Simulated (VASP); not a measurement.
# TlBr (Pm-3m): band edges, masses and strain

Wanted: where the band edges of TlBr lie, how heavy the carriers are and how strain moves the gap. The start is a cell from a database of measured crystal structures.

Main program and level: VASP 6.6.1; PBE; plane waves and PAW (Tl_d, Br), in the first sound run; inputs show where later runs differ.

This is a report of a sequence of runs, with most program output left out.

### 1. Set-up

It takes space group Pm-3m (No. 221, cubic). Conventional cell: a = 3.980 Å, b = 3.980 Å, c = 3.980 Å, α = 90.00°, β = 90.00°, γ = 90.00°. Tl has 8 Br at 3.45 Å nearest. Br has 8 Tl at 3.45 Å nearest. Farther neighbours and most contacts between anions are not listed.

### 2. Relaxation of the atoms

The cell is kept as given; the atoms are relaxed first, so that no residual force shifts the band edges.

The input, INCAR:

```
SYSTEM = TlBr
PREC = Accurate
ENCUT = 400
EDIFF = 1E-06
NELM = 100
ISMEAR = 0
SIGMA = 0.02
LREAL = .FALSE.
ALGO = Normal
GGA = PE
NBANDS = 16
LORBIT = 11
LWAVE = .FALSE.
LCHARG = .FALSE.
KPAR = 4
IBRION = 2
NSW = 40
ISIF = 2
EDIFFG = -0.005
```

The input, POSCAR:

```
TlBr
1.0
    3.9800000000      0.0000000000      0.0000000000
    0.0000000000      3.9800000000      0.0000000000
    0.0000000000      0.0000000000      3.9800000000
Tl Br
1 1
Direct
    0.0000000000      0.0000000000      0.0000000000
    0.5000000000      0.5000000000      0.5000000000
```

The input, KPOINTS:

```
Automatic mesh
0
Gamma
8 8 8
0 0 0
```

The projector-augmented-wave data sets are Tl_d and Br (PBE family, release 64).

Launch:

```sh
mpirun -np 4 vasp_std
```

Wall time 12 s (4 MPI ranks of AMD EPYC 7R43, shared host); peak memory 0.53 GiB; 46 s of CPU time.

The gap is read on the k-mesh alone, so it is an upper bound where the band edges lie off the mesh. The run keeps the 48 symmetry operations of its start, so it cannot find a distortion of lower symmetry.

The forces vanish from the start, and no atom moves.

Numbers from this step:

```
SCF cycles                     : 12
electrons                      : 20
bands                          : 16
irreducible k-points           : 35
symmetry operations            : 48
free energy (TOTEN)            : -5.533 eV
Fermi energy                   : 2.526 eV
pressure                       : 1.148 GPa
metallic                       : no
valence top at k               : 0.5, 0, 0
conduction bottom at k         : 0.5, 0, 0
least direct gap at k          : 0.5, 0, 0
gap on the k-mesh              : 1.861 eV
least direct gap on the k-mesh : 1.861 eV
```

### 3. Bands on a dense mesh

A dense even mesh and a path are solved together, since either alone can miss a band edge.

INCAR, as its differences from that of step 2:

```diff
@@ -10,3 +10,3 @@
 GGA = PE
-NBANDS = 16
+NBANDS = 22
 LORBIT = 11
@@ -15,5 +15,2 @@
 KPAR = 4
-IBRION = 2
-NSW = 40
 ISIF = 2
-EDIFFG = -0.005
```

POSCAR is that of step 2.

The input, KPOINTS:

```
Automatic mesh
0
Gamma
10 10 10
0 0 0
```

The input, KPOINTS_OPT:

```
Line mode
24
Line-mode
Reciprocal
  0.00000000   0.00000000   0.00000000 GAMMA
  0.00000000   0.50000000   0.00000000 X

  0.00000000   0.50000000   0.00000000 X
  0.50000000   0.50000000   0.00000000 M

  0.50000000   0.50000000   0.00000000 M
  0.00000000   0.00000000   0.00000000 GAMMA

  0.00000000   0.00000000   0.00000000 GAMMA
  0.50000000   0.50000000   0.50000000 R

  0.50000000   0.50000000   0.50000000 R
  0.00000000   0.50000000   0.00000000 X

  0.50000000   0.50000000   0.00000000 M
  0.50000000   0.50000000   0.50000000 R
```

Launch:

```sh
mpirun -np 4 vasp_std
```

The job ended after 50 s (4 MPI ranks; peak memory 0.72 GiB).

Numbers from this step:

```yaml
bands: 22
irreducible_k_points: 56
fermi_energy: 2.486 eV
pressure: 1.149 GPa
least_gap_on_mesh_and_path: 1.861 eV
least_direct_gap_on_mesh_and_path: 1.861 eV
```

Electronic bands along the path, in eV, zero at the valence-band top; v1 is the highest filled band, c1 the lowest empty one:

```
          point     v4     v3     v2     v1    c1    c2    c3     c4
              Γ  -4.65  -1.30  -1.30  -1.30  7.02  7.02  7.23   7.23
0.48 of the way  -5.07  -1.08  -1.08  -0.96  4.23  6.54  6.54   7.36
              X  -5.54  -0.80  -0.80   0.00  1.86  5.77  5.77   8.01
0.48 of the way  -5.04  -2.03  -1.03  -0.76  3.31  5.14  6.34   8.66
              M  -3.75  -2.93  -2.93  -0.72  4.87  4.87  7.39   7.70
0.52 of the way  -4.99  -2.13  -0.94  -0.35  3.70  5.49  6.50   8.56
              Γ  -4.65  -1.30  -1.30  -1.30  7.02  7.02  7.23   7.23
0.48 of the way  -4.78  -1.82  -1.82  -0.48  4.60  4.60  4.85   9.86
              R  -2.75  -1.92  -1.92  -1.92  2.15  2.15  2.15  12.82
0.52 of the way  -4.56  -2.04  -1.39  -1.33  3.60  3.64  6.00   9.77
              X  -5.54  -0.80  -0.80   0.00  1.86  5.77  5.77   8.01
      jump to M  -3.75  -2.93  -2.93  -0.72  4.87  4.87  7.39   7.70
0.48 of the way  -3.37  -2.53  -2.53  -1.34  3.51  3.51  4.28   9.55
              R  -2.75  -1.92  -1.92  -1.92  2.15  2.15  2.15  12.82
```

Of the projections kept (Tl, Br), the largest for each band there; the rest of the weight can lie on other orbitals:

```
point       v4       v3       v2       v1       c1       c2       c3       c4
    Γ  Tl 0.88  Br 0.96  Br 0.96  Br 0.96  Br 0.55  Br 0.55  Tl 0.78  Tl 0.78
    X  Tl 0.78  Br 0.98  Br 0.98  Br 0.63  Tl 0.78  Tl 0.90  Tl 0.90  Br 1.00
    M  Tl 0.99  Br 0.89  Br 0.89  Br 1.00  Tl 0.55  Tl 0.55  Tl 1.00  Br 0.65
    Γ  Tl 0.88  Br 0.96  Br 0.96  Br 0.96  Br 0.55  Br 0.55  Tl 0.78  Tl 0.78
    R  Tl 1.00  Br 0.95  Br 0.95  Br 0.95  Tl 0.92  Tl 0.92  Tl 0.92  Br 0.72
    X  Tl 0.78  Br 0.98  Br 0.98  Br 0.63  Tl 0.78  Tl 0.90  Tl 0.90  Br 1.00
```

At this level the gap is 1.86 eV.

The path shows a direct gap of 1.86 eV (valence top at X, conduction bottom at X).

### 4. Effective masses

Masses follow from the curvature at each edge; two step lengths test the parabola and the numerical noise.

The input, INCAR:

```
SYSTEM = TlBr
PREC = Accurate
ENCUT = 400
EDIFF = 1E-08
NELM = 100
ISMEAR = 0
SIGMA = 0.02
LREAL = .FALSE.
ALGO = Normal
GGA = PE
NBANDS = 16
LORBIT = 11
LWAVE = .FALSE.
LCHARG = .FALSE.
KPAR = 4
```

POSCAR is that of step 3.

The input, KPOINTS:

```
Automatic mesh
0
Gamma
8 8 8
0 0 0
```

The input, KPOINTS_OPT:

```
points round the band edges
26
Reciprocal
  0.5000000000   0.0000000000   0.0000000000 1
  0.5000000000   0.0000000000   0.0000000000 1
  0.4949325066   0.0000000000   0.0000000000 1
  0.5050674934   0.0000000000   0.0000000000 1
  0.5000000000  -0.0050674934   0.0000000000 1
  0.5000000000   0.0050674934   0.0000000000 1
  0.5000000000   0.0000000000  -0.0050674934 1
  0.5000000000   0.0000000000   0.0050674934 1
  0.4809968998   0.0000000000   0.0000000000 1
  0.5190031002   0.0000000000   0.0000000000 1
  0.5000000000  -0.0190031002   0.0000000000 1
  0.5000000000   0.0190031002   0.0000000000 1
  0.5000000000   0.0000000000  -0.0190031002 1
  0.5000000000   0.0000000000   0.0190031002 1
  0.4949325066   0.0000000000   0.0000000000 1
  0.5050674934   0.0000000000   0.0000000000 1
  0.5000000000  -0.0050674934   0.0000000000 1
  0.5000000000   0.0050674934   0.0000000000 1
  0.5000000000   0.0000000000  -0.0050674934 1
  0.5000000000   0.0000000000   0.0050674934 1
  0.4809968998   0.0000000000   0.0000000000 1
  0.5190031002   0.0000000000   0.0000000000 1
  0.5000000000  -0.0190031002   0.0000000000 1
  0.5000000000   0.0190031002   0.0000000000 1
  0.5000000000   0.0000000000  -0.0190031002 1
  0.5000000000   0.0000000000   0.0190031002 1
```

Launch:

```sh
mpirun -np 4 vasp_std
```

Run time: 20 s. Hardware: 4 MPI ranks; peak memory 0.59 GiB.

Numbers from this step:

```
SCF cycles           : 16
bands                : 16
irreducible k-points : 35
Fermi energy         : 2.526 eV
pressure             : 1.150 GPa
```

Central differences; holes have negative curvature. Effective masses along the Cartesian axes:

```
edge  band from the gap  direction  step (Å⁻¹)  mass (electron masses)
 VBM                 -1          x       0.008                 -0.2569
 VBM                 -1          y       0.008                 -0.4736
 VBM                 -1          z       0.008                 -0.4736
 VBM                 -1          x        0.03                 -0.2598
 VBM                 -1          y        0.03                 -0.4739
 VBM                 -1          z        0.03                 -0.4739
 CBM                  1          x       0.008                  0.1614
 CBM                  1          y       0.008                  0.2258
 CBM                  1          z       0.008                  0.2258
 CBM                  1          x        0.03                  0.1626
 CBM                  1          y        0.03                  0.2271
 CBM                  1          z        0.03                  0.2271
```

The run ends at a pressure of 1.15 GPa.

### 5. Bands with spin-orbit coupling

This step: PBE, spin-orbit coupling; plane waves and PAW (Tl_d, Br) (VASP 6.6.1).

Spin-orbit coupling can split and shift the band edges, more so for heavy elements, so the bands are solved again with spinors.

The input, INCAR:

```
SYSTEM = TlBr
PREC = Accurate
ENCUT = 400
EDIFF = 1E-06
NELM = 100
ISMEAR = 0
SIGMA = 0.02
LREAL = .FALSE.
ALGO = Normal
GGA = PE
LNONCOLLINEAR = .TRUE.
MAGMOM = 0 0 0 0 0 0
NBANDS = 32
GGA_COMPAT = .FALSE.
LASPH = .TRUE.
LSORBIT = .TRUE.
LORBIT = 11
LWAVE = .FALSE.
LCHARG = .FALSE.
KPAR = 4
ISIF = 2
```

POSCAR is that of step 4.

KPOINTS is that of step 4.

The input, KPOINTS_OPT:

```
Line mode
16
Line-mode
Reciprocal
  0.00000000   0.00000000   0.00000000 GAMMA
  0.00000000   0.50000000   0.00000000 X

  0.00000000   0.50000000   0.00000000 X
  0.50000000   0.50000000   0.00000000 M

  0.50000000   0.50000000   0.00000000 M
  0.00000000   0.00000000   0.00000000 GAMMA

  0.00000000   0.00000000   0.00000000 GAMMA
  0.50000000   0.50000000   0.50000000 R

  0.50000000   0.50000000   0.50000000 R
  0.00000000   0.50000000   0.00000000 X

  0.50000000   0.50000000   0.00000000 M
  0.50000000   0.50000000   0.50000000 R
```

Launch:

```sh
mpirun -np 4 vasp_ncl
```

Elapsed: 96 s, on 4 MPI ranks; peak memory 1.2 GiB.

LASPH is on here and off in the session's scalar semilocal runs, so a comparison with those holds both changes. VASP adds spin-orbit coupling inside the spheres on scalar-relativistic partial waves, which describe the 6p1/2 states imperfectly, so such gaps can be off by a tenth of an eV or more.

This step gave:

```
SCF cycles                        : 13
bands                             : 32
free energy (TOTEN)               : -5.747 eV
Fermi energy                      : 2.511 eV
pressure                          : 1.015 GPa
least gap on mesh and path        : 1.351 eV
least direct gap on mesh and path : 1.701 eV
conduction bottom at k            : 0.5, 0.5, 0.5
```

The spin moment in the PAW sphere vanishes on all atoms.

On-site spin-orbit energy by atom:

```
atom  on-site spin-orbit energy (eV)
 Tl1                          -0.376
 Br2                          -0.060
```

The electronic bands at the labelled points (eV, zero at the valence-band top; v1 is the highest filled band, c1 the lowest empty one):

```
          point     v4     v3     v2     v1    c1    c2    c3    c4
              Γ  -1.18  -1.18  -1.18  -1.18  5.82  5.82  6.99  6.99
0.47 of the way  -0.97  -0.97  -0.90  -0.90  4.01  4.01  6.07  6.07
              X  -0.68  -0.68   0.00   0.00  1.70  1.70  5.23  5.23
0.47 of the way  -1.09  -1.09  -0.75  -0.75  3.07  3.07  4.99  4.99
              M  -2.95  -2.95  -0.76  -0.76  4.30  4.30  5.12  5.12
0.53 of the way  -1.01  -1.01  -0.35  -0.35  3.49  3.49  5.37  5.37
              Γ  -1.18  -1.18  -1.18  -1.18  5.82  5.82  6.99  6.99
0.53 of the way  -1.78  -1.78  -0.77  -0.77  3.53  3.53  4.56  4.56
              R  -1.84  -1.84  -1.84  -1.84  1.35  1.35  2.44  2.44
0.47 of the way  -1.61  -1.61  -1.42  -1.42  2.89  2.89  3.79  3.79
              X  -0.68  -0.68   0.00   0.00  1.70  1.70  5.23  5.23
      jump to M  -2.95  -2.95  -0.76  -0.76  4.30  4.30  5.12  5.12
0.47 of the way  -2.54  -2.54  -1.35  -1.35  2.95  2.95  3.80  3.80
              R  -1.84  -1.84  -1.84  -1.84  1.35  1.35  2.44  2.44
```

Of the projections kept (Tl, Br), the largest for each band there; the rest of the weight can lie on other orbitals:

```
point       v4       v3       v2       v1       c1       c2       c3       c4
    Γ  Br 0.96  Br 0.96  Br 0.96  Br 0.96  Tl 0.80  Tl 0.80  Br 0.55  Br 0.55
    X  Br 0.98  Br 0.98  Br 0.64  Br 0.64  Tl 0.79  Tl 0.79  Tl 0.91  Tl 0.91
    M  Br 0.86  Br 0.86  Br 1.00  Br 1.00  Tl 0.58  Tl 0.58  Tl 0.56  Tl 0.56
    Γ  Br 0.96  Br 0.96  Br 0.96  Br 0.96  Tl 0.80  Tl 0.80  Br 0.55  Br 0.55
    R  Br 0.95  Br 0.95  Br 0.95  Br 0.95  Tl 0.94  Tl 0.94  Tl 0.90  Tl 0.91
    X  Br 0.98  Br 0.98  Br 0.64  Br 0.64  Tl 0.79  Tl 0.79  Tl 0.91  Tl 0.91
```

### 6. Effective masses with spin-orbit coupling

The masses are taken again with the coupling, at the edges of the step before.

INCAR, as its differences from that of step 5:

```diff
@@ -3,3 +3,3 @@
 ENCUT = 400
-EDIFF = 1E-06
+EDIFF = 1E-08
 NELM = 100
@@ -20,2 +20 @@
 KPAR = 4
-ISIF = 2
```

POSCAR is that of step 5.

KPOINTS is that of step 5.

The input, KPOINTS_OPT:

```
points round the band edges
26
Reciprocal
  0.5000000000   0.0000000000   0.0000000000 1
  0.5000000000   0.5000000000   0.5000000000 1
  0.4949325066   0.0000000000   0.0000000000 1
  0.5050674934   0.0000000000   0.0000000000 1
  0.5000000000  -0.0050674934   0.0000000000 1
  0.5000000000   0.0050674934   0.0000000000 1
  0.5000000000   0.0000000000  -0.0050674934 1
  0.5000000000   0.0000000000   0.0050674934 1
  0.4809968998   0.0000000000   0.0000000000 1
  0.5190031002   0.0000000000   0.0000000000 1
  0.5000000000  -0.0190031002   0.0000000000 1
  0.5000000000   0.0190031002   0.0000000000 1
  0.5000000000   0.0000000000  -0.0190031002 1
  0.5000000000   0.0000000000   0.0190031002 1
  0.4949325066   0.5000000000   0.5000000000 1
  0.5050674934   0.5000000000   0.5000000000 1
  0.5000000000   0.4949325066   0.5000000000 1
  0.5000000000   0.5050674934   0.5000000000 1
  0.5000000000   0.5000000000   0.4949325066 1
  0.5000000000   0.5000000000   0.5050674934 1
  0.4809968998   0.5000000000   0.5000000000 1
  0.5190031002   0.5000000000   0.5000000000 1
  0.5000000000   0.4809968998   0.5000000000 1
  0.5000000000   0.5190031002   0.5000000000 1
  0.5000000000   0.5000000000   0.4809968998 1
  0.5000000000   0.5000000000   0.5190031002 1
```

Launch:

```sh
mpirun -np 4 vasp_ncl
```

The job ended after 79 s (4 MPI ranks; peak memory 1.1 GiB; 5.2 min of CPU time).

This step gave:

| Item | Value |
| --- | --- |
| SCF cycles | 16 |
| pressure | 1.018 GPa |

The spin moment in the PAW sphere vanishes on all atoms.

On-site spin-orbit energy by atom:

```
atom  on-site spin-orbit energy (eV)
 Tl1                          -0.376
 Br2                          -0.060
```

Central differences; holes have negative curvature. Effective masses along the Cartesian axes:

```
edge  band from the gap  direction  step (Å⁻¹)  mass (electron masses)
 VBM                 -1          x       0.008                  -0.257
 VBM                 -2          x       0.008                  -0.257
 VBM                 -1          y       0.008                 -0.4397
 VBM                 -2          y       0.008                 -0.4397
 VBM                 -1          z       0.008                 -0.4397
 VBM                 -2          z       0.008                 -0.4397
 VBM                 -1          x        0.03                 -0.2602
 VBM                 -2          x        0.03                 -0.2602
 VBM                 -1          y        0.03                  -0.441
 VBM                 -2          y        0.03                  -0.441
 VBM                 -1          z        0.03                  -0.441
 VBM                 -2          z        0.03                  -0.441
 CBM                  1          x       0.008                  0.3007
 CBM                  2          x       0.008                  0.3007
 CBM                  1          y       0.008                  0.3007
 CBM                  2          y       0.008                  0.3007
 CBM                  1          z       0.008                  0.3007
 CBM                  2          z       0.008                  0.3007
 CBM                  1          x        0.03                  0.3015
 CBM                  2          x        0.03                  0.3015
 CBM                  1          y        0.03                  0.3015
 CBM                  2          y        0.03                  0.3015
 CBM                  1          z        0.03                  0.3015
 CBM                  2          z        0.03                  0.3015
```

### 7. Dielectric tensor, Born charges and zone-centre modes

This step: PBE; plane waves and PAW (Tl_d, Br) (VASP 6.6.1).

Perturbation theory gives the screening, the Born charges and the zone-centre modes; it wants a tight threshold.

The input, INCAR:

```
SYSTEM = TlBr
PREC = Accurate
ENCUT = 400
EDIFF = 1E-08
NELM = 100
ISMEAR = 0
SIGMA = 0.02
LREAL = .FALSE.
ALGO = Normal
GGA = PE
NBANDS = 16
LORBIT = 11
LWAVE = .FALSE.
LCHARG = .FALSE.
KPAR = 4
IBRION = 8
LEPSILON = .TRUE.
```

POSCAR is that of step 6.

The input, KPOINTS:

```
Automatic mesh
0
Gamma
10 10 10
0 0 0
```

Launch:

```sh
mpirun -np 4 vasp_std
```

The job ended after 4.3 min (4 MPI ranks; peak memory 1.4 GiB; 17 min of CPU time).

Energies printed during the response cycles are not total energies of the cell. The dielectric response converges more slowly with the mesh than energies do, so tensor and charges may still move on a finer one.

This step gave:

```
bands                          : 16
irreducible k-points           : 56
pressure of the cell           : 1.149 GPa
largest force of the cell      : 0 eV/Å
Fermi energy                   : 2.517 eV
conduction bottom at k         : 0.5, 0, 0
gap on the k-mesh              : 1.862 eV
least direct gap on the k-mesh : 1.862 eV
```

Electronic dielectric tensor with local fields:

```
6.04 0.00 0.00
0.00 6.04 0.00
0.00 0.00 6.04
```

Ionic part of the static dielectric tensor:

```
43.74  0.00  0.00
 0.00 43.74  0.00
 0.00  0.00 43.74
```

Born effective charge (e), principal values of the symmetric part by kind of site:

```
atom  atoms with these values    low  middle   high   mean
 Tl1                        1   2.11    2.11   2.11   2.11
 Br2                        1  -2.11   -2.11  -2.11  -2.11
```

In full for Tl1:

```
2.11 0.00 0.00
0.00 2.11 0.00
0.00 0.00 2.11
```

Infrared lines, with heights relative to the strongest:

```
position (cm⁻¹)  lines merged  squared mode dipole, relative
             37             3                            100
```

Transverse limit, no LO-TO splitting. The modes at Γ (shares of kinetic energy by element, %):

```
mode  frequency (cm⁻¹)  symmetry      IR  Tl %  Br %
   1              -0.7  acoustic  2.4e-5    70    30
   2              -0.7  acoustic  2.4e-5    70    30
   3              -0.7  acoustic  2.4e-5    70    30
   4              36.8       T1u   0.077    30    70
   5              36.8       T1u   0.077    30    70
   6              36.8       T1u   0.077    30    70
```

Displacements in mode 6 (36.8 cm⁻¹), the largest set to 1:
```
Tl1  0.00  0.00 -0.41
Br2  0.00  0.00  1.00
```

### 8. Bands on the mesh of the strain series

The unstrained gap is taken on the mesh of the strained cells, so that mesh errors cancel.

The input, INCAR:

```
SYSTEM = TlBr
PREC = Accurate
ENCUT = 400
EDIFF = 1E-06
NELM = 100
ISMEAR = 0
SIGMA = 0.02
LREAL = .FALSE.
ALGO = Normal
GGA = PE
NBANDS = 22
LORBIT = 11
LWAVE = .FALSE.
LCHARG = .FALSE.
KPAR = 4
ISIF = 2
```

POSCAR is that of step 7.

The input, KPOINTS:

```
Automatic mesh
0
Gamma
8 8 8
0 0 0
```

The input, KPOINTS_OPT:

```
Line mode
16
Line-mode
Reciprocal
  0.00000000   0.00000000   0.00000000 GAMMA
  0.00000000   0.50000000   0.00000000 X

  0.00000000   0.50000000   0.00000000 X
  0.50000000   0.50000000   0.00000000 M

  0.50000000   0.50000000   0.00000000 M
  0.00000000   0.00000000   0.00000000 GAMMA

  0.00000000   0.00000000   0.00000000 GAMMA
  0.50000000   0.50000000   0.50000000 R

  0.50000000   0.50000000   0.50000000 R
  0.00000000   0.50000000   0.00000000 X

  0.50000000   0.50000000   0.00000000 M
  0.50000000   0.50000000   0.50000000 R
```

Launch:

```sh
mpirun -np 4 vasp_std
```

It took 33 s on 4 MPI ranks; peak memory 0.62 GiB.

Numbers from this step:

```yaml
scf_cycles: 12
bands: 22
irreducible_k_points: 35
free_energy_toten: -5.533 eV
fermi_energy: 2.551 eV
pressure: 1.150 GPa
least_gap_on_mesh_and_path: 1.861 eV
least_direct_gap_on_mesh_and_path: 1.861 eV
```

The electronic bands at the labelled points (eV, zero at the valence-band top; v1 is the highest filled band, c1 the lowest empty one):

```
          point     v4     v3     v2     v1    c1    c2    c3     c4
              Γ  -4.65  -1.30  -1.30  -1.30  7.02  7.02  7.23   7.23
0.47 of the way  -5.06  -1.09  -1.09  -0.97  4.30  6.57  6.57   7.34
              X  -5.54  -0.80  -0.80   0.00  1.86  5.77  5.77   8.01
0.47 of the way  -5.07  -1.99  -0.99  -0.77  3.26  5.16  6.32   8.66
              M  -3.75  -2.93  -2.93  -0.72  4.87  4.87  7.39   7.70
0.53 of the way  -5.00  -2.10  -0.95  -0.34  3.75  5.52  6.51   8.51
              Γ  -4.65  -1.30  -1.30  -1.30  7.02  7.02  7.23   7.23
0.53 of the way  -4.63  -1.88  -1.88  -0.73  4.22  4.22  5.00  10.18
              R  -2.75  -1.92  -1.92  -1.92  2.15  2.15  2.15  12.82
0.47 of the way  -4.33  -2.11  -1.50  -1.49  3.32  3.62  5.55   9.80
              X  -5.54  -0.80  -0.80   0.00  1.86  5.77  5.77   8.01
      jump to M  -3.75  -2.93  -2.93  -0.72  4.87  4.87  7.39   7.70
0.47 of the way  -3.39  -2.55  -2.55  -1.32  3.56  3.56  4.36   9.47
              R  -2.75  -1.92  -1.92  -1.92  2.15  2.15  2.15  12.82
```

Of the projections kept (Tl, Br), the largest for each band there; the rest of the weight can lie on other orbitals:

(Unchanged from step 3.)

On this path the gap is direct, 1.86 eV, with the valence top at X and the conduction bottom at X.

[end of part 1 of 2]

[Lines on the potential files, build, host, timing and source positions are cut from VASP's logs without a mark.]

[Logs are printed without paths, hosts, clocks, repeated set-up lines and the standing remarks that a program may print on its own settings, such as how far it seeks lower states.]

[Hosts, paths, dates, database ids (printed as entryN), source tags and the programs' standing remarks are cut or masked in the printed files.]

[In band tables of VASP the shares of atoms and orbitals are scaled to a sum of 1 inside the atoms' spheres.]

[Gaps and slopes under strain along one axis are those of the sampled path and mesh points; where strain splits equal valleys, another of them can be the edge.]
